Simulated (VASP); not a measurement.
# CaC2 in VASP: single point with PBEsol

Aim: the single point of CaC2 with PBEsol.

Everything below comes from runs of VASP 6.6.1. Logs are shortened: lines on timing, memory, paths and dates and some standing lists are left out, and cuts for length are marked.

### Step 1. The cell of the first run

The cell holds a cluster in a box, 3 atoms: a = 14.818 Å, b = 14.818 Å, c = 14.185 Å, α = 104.59°, β = 104.59°, γ = 65.54°.

### Step 2. Single point, PBEsol, collinear spin (strain hydro of -0.005, then relaxed in part)

INCAR reads:

```
SYSTEM = CaC2
ALGO = Normal ; EDIFF = 1E-6
ENCUT = 520 ; GGA = PS
ISIF = 2 ; ISMEAR = 0
ISPIN = 2 ; LASPH = .True.
LCHARG = .False. ; LORBIT = 11
LREAL = .False. ; LWAVE = .False.
MAGMOM = 0 -1.79 1.79 ; NBANDS = 20
NELM = 150 ; PREC = Accurate
SIGMA = 0.01
```

KPOINTS reads:

```
k-points
0
Gamma
  2 2 2
  0 0 0
```

POSCAR reads:

```
CaC2
1.0
   12.4591740048     -8.0203615130     -0.1169024486
   12.4591740048      8.0203615130     -0.1169024486
   -4.1232019448      0.0000000000     13.5727031204
Ca C
1 2
Direct
   -0.0000002624     -0.0000002624     -0.0000005361
    0.9346699581      0.9346699581      0.0811668834
    0.0653303043      0.0653303043      0.9188336527
```

Potentials or basis: VASP PAW PBE potentials, release 64 (Ca_sv, C).

Launch:

```
> cat potpaw_PBE.64/Ca_sv/POTCAR potpaw_PBE.64/C/POTCAR > POTCAR
> mpirun -np 1 vasp_std > vasp.out
```

OUTCAR:

```text
SYSTEM = CaC2
   EDIFF = 1E-6
   ENCUT = 520
   GGA = PS
   ISIF = 2
   ISMEAR = 0
   ISPIN = 2
   LASPH = .True.
   LORBIT = 11
   LREAL = .False.
   NELM = 150
   PREC = Accurate

 ion  position               nearest neighbor table
   1  1.000  1.000  1.000-   2 2.26   3 2.26
   2  0.935  0.935  0.081-   1 2.26
   3  0.065  0.065  0.919-   1 2.26

  LATTYP: Found a base centered monoclinic cell.
 ALAT       =    24.9194448625
 B/A-ratio  =     0.6437030646
 C/A-ratio  =     0.5692410346
 COS(beta)  =    -0.2996344207

  Lattice vectors:

 A1 = (  12.4591740048,  -8.0203615130,  -0.1169024486)
 A2 = (  12.4591740048,   8.0203615130,  -0.1169024486)
 A3 = (  -4.1232019448,   0.0000000000,  13.5727031204)

Analysis of symmetry for initial positions (statically):
=====================================================================
 Subroutine PRICEL returns:
 Original cell was already a primitive cell.

 Routine SETGRP: Setting up the symmetry group for a
 base centered monoclinic supercell.

 Subroutine GETGRP returns: Found  4 space group operations
 (whereof  4 operations were pure point group operations)
 out of a pool of  4 trial point group operations.

The static configuration has the point symmetry C_2h.

Analysis of symmetry for dynamics (positions and initial velocities):
=====================================================================
 Subroutine PRICEL returns:
 Original cell was already a primitive cell.

 Routine SETGRP: Setting up the symmetry group for a
 base centered monoclinic supercell.

 Subroutine GETGRP returns: Found  4 space group operations
 (whereof  4 operations were pure point group operations)
 out of a pool of  4 trial point group operations.

The dynamic configuration has the point symmetry C_2h.

Analysis of structural, dynamic, and magnetic symmetry:
=====================================================================
 Subroutine PRICEL returns:
 Original cell was already a primitive cell.

 Routine SETGRP: Setting up the symmetry group for a
 base centered monoclinic supercell.

 Subroutine GETGRP returns: Found  4 space group operations
 (whereof  4 operations were pure point group operations)
 out of a pool of  4 trial point group operations.

The overall configuration has the point symmetry C_2h.

 Subroutine INISYM returns: Found  4 space group operations
 (whereof  4 operations are pure point group operations),
 and found     1 'primitive' translations

[... 101 lines left out ...]
   LORBIT       =     11    0 simple, 1 ext, 2 COOP (PROOUT), +10 PAW based schemes
   GGA     = PS    functional components
   LHFCALC =     F    Hartree Fock is set to
   AEXX    =    0.0000 exact exchange contribution
   IVDW    =     0    specifies the selected vdW correction
   LEPSILON=     F    determine dielectric tensor
   LRPA    =     F    only Hartree local field effects (RPA)
 spin polarized calculation
 Gauss-broadening in eV      SIGMA  =   0.01
  energy-cutoff  :      520.00
  volume of cell :     2704.83
 maximum number of plane-waves:     72862
 NGX is ok and might be reduce to   112
   NGX = 55   NGY = 55   NGZ = 53

 number of electron      17.9999997 magnetization      -0.0000000

 Free energy of the ion-electron system (eV)
  ---------------------------------------------------
  ext. energy  EPLUGINS =         0.00000000
  ---------------------------------------------------
  free energy    TOTEN  =        -8.90983200 eV

  energy without entropy =       -8.90983200  energy(sigma->0) =       -8.90983200

 E-fermi :  -4.9111     XC(G=0):  -0.5002

 val. band max:       -4.9955705572   @ k =   0.5000  -0.0000   0.5000
 cond. band min:      -2.4946302857   @ k =   0.5000   0.5000   0.0000
 fundamental gap:      2.5009402715
 Fermi energy:        -4.9111086468

 spin component 1

 k-point     1 :       0.0000    0.0000    0.0000
  band No.  band energies     occupation
      1     -45.2955      1.00000
      2     -26.5370      1.00000
      3     -26.5368      1.00000
      4     -26.2829      1.00000
      5     -13.0581      1.00000
      6      -9.9642      1.00000
[... 114 lines left out ...]
      6      -9.9642      1.00000
[... 12 lines left out ...]
     19       0.4159      0.00000
     20       0.6270      0.00000
 Fermi energy:        -4.9111086468

 spin component 2

 k-point     1 :       0.0000    0.0000    0.0000
  band No.  band energies     occupation
      1     -45.2955      1.00000
      2     -26.5370      1.00000
      3     -26.5368      1.00000
      4     -26.2829      1.00000
      5     -13.0581      1.00000
      6      -9.9642      1.00000
[... 127 lines left out ...]
     19       0.4159      0.00000
     20       0.6270      0.00000

------------------------ aborting loop because EDIFF is reached ----------------------------------------

  FORCE on cell =-STRESS in cart. coord.  units (eV):
  Direction    XX          YY          ZZ          XY          YZ          ZX
  --------------------------------------------------------------------------------------
  -------------------------------------------------------------------------------------
  Total        0.0862836     -0.0201863      0.0121666      0.0000000      0.0000000     -0.0617432
  in kB        0.0511092     -0.0119571      0.0072068      0.0000000      0.0000000     -0.0365729
  external PRESSURE =       0.0154530 kB  Pullay stress =       0.0000000 kB

 VOLUME and BASIS-vectors are now :
 -----------------------------------------------------------------------------
  energy-cutoff  :      520.00
  volume of cell :     2704.83
      direct lattice vectors                 reciprocal lattice vectors
    12.459174005 -8.020361513 -0.116902449     0.040245787 -0.062341330  0.012226121
    12.459174005  8.020361513 -0.116902449     0.040245787  0.062341330  0.012226121
    -4.123201945  0.000000000 13.572703120     0.000693278  0.000000000  0.073887900

 POSITION                                       TOTAL-FORCE (eV/Angst)
 -----------------------------------------------------------------------------------
     20.79514      0.00000     13.33889         0.000000      0.000000     -0.000000
     22.95576      0.00000      0.88312        -0.030403      0.000000      0.017360
     -2.16061      0.00000     12.45578         0.030403      0.000000     -0.017360
 -----------------------------------------------------------------------------------
    total drift:                                0.002772     -0.000000      0.004666

  FREE ENERGIE OF THE ION-ELECTRON SYSTEM (eV)
  ---------------------------------------------------
  free  energy   TOTEN  =        -8.9098320037 eV

  energy  without entropy=       -8.9098320037  energy(sigma->0) =       -8.90983200

 total charge

# of ion       s       p       d       tot
------------------------------------------
    1        2.041   5.838   0.352   8.231
    2        0.971   1.142   0.000   2.113
    3        0.971   1.142   0.000   2.113
--------------------------------------------------
tot          3.983   8.122   0.352  12.458

 magnetization (x)

# of ion       s       p       d       tot
------------------------------------------
    1        0.000   0.000   0.000   0.000
    2       -0.045  -1.106   0.000  -1.151
    3        0.045   1.106   0.000   1.151
--------------------------------------------------
tot          0.000   0.000   0.000   0.000
```

Run time: 65 min. Hardware: 1 thread of Intel Xeon Platinum 8259CL at 2.50GHz (Skylake/Cascade Lake), shared host; peak memory 3.3 GiB.

What came out:

```yaml
Free_energy: -8.9098 eV
Largest_force: 0.035 eV/Å
Gap_between_the_frontier_levels: 2.50 eV
Net_moment: 0.00 μB per cell
Site_moments: Ca +0.00; C -1.15, +1.15 μB
Valence_electrons_inside_the_program's_atomic_spheres: Ca 8.23; C 2.11
```

Forces on the atoms (eV/Å):
```
Ca   0.000  0.000  0.000
C   -0.030  0.000  0.017
C    0.030  0.000 -0.017
```

Caveat: the cell differs from its parent crystal (strain hydro of -0.005, then relaxed in part); the PAW data sets were made with another functional, which shifts forces and pressure a little.
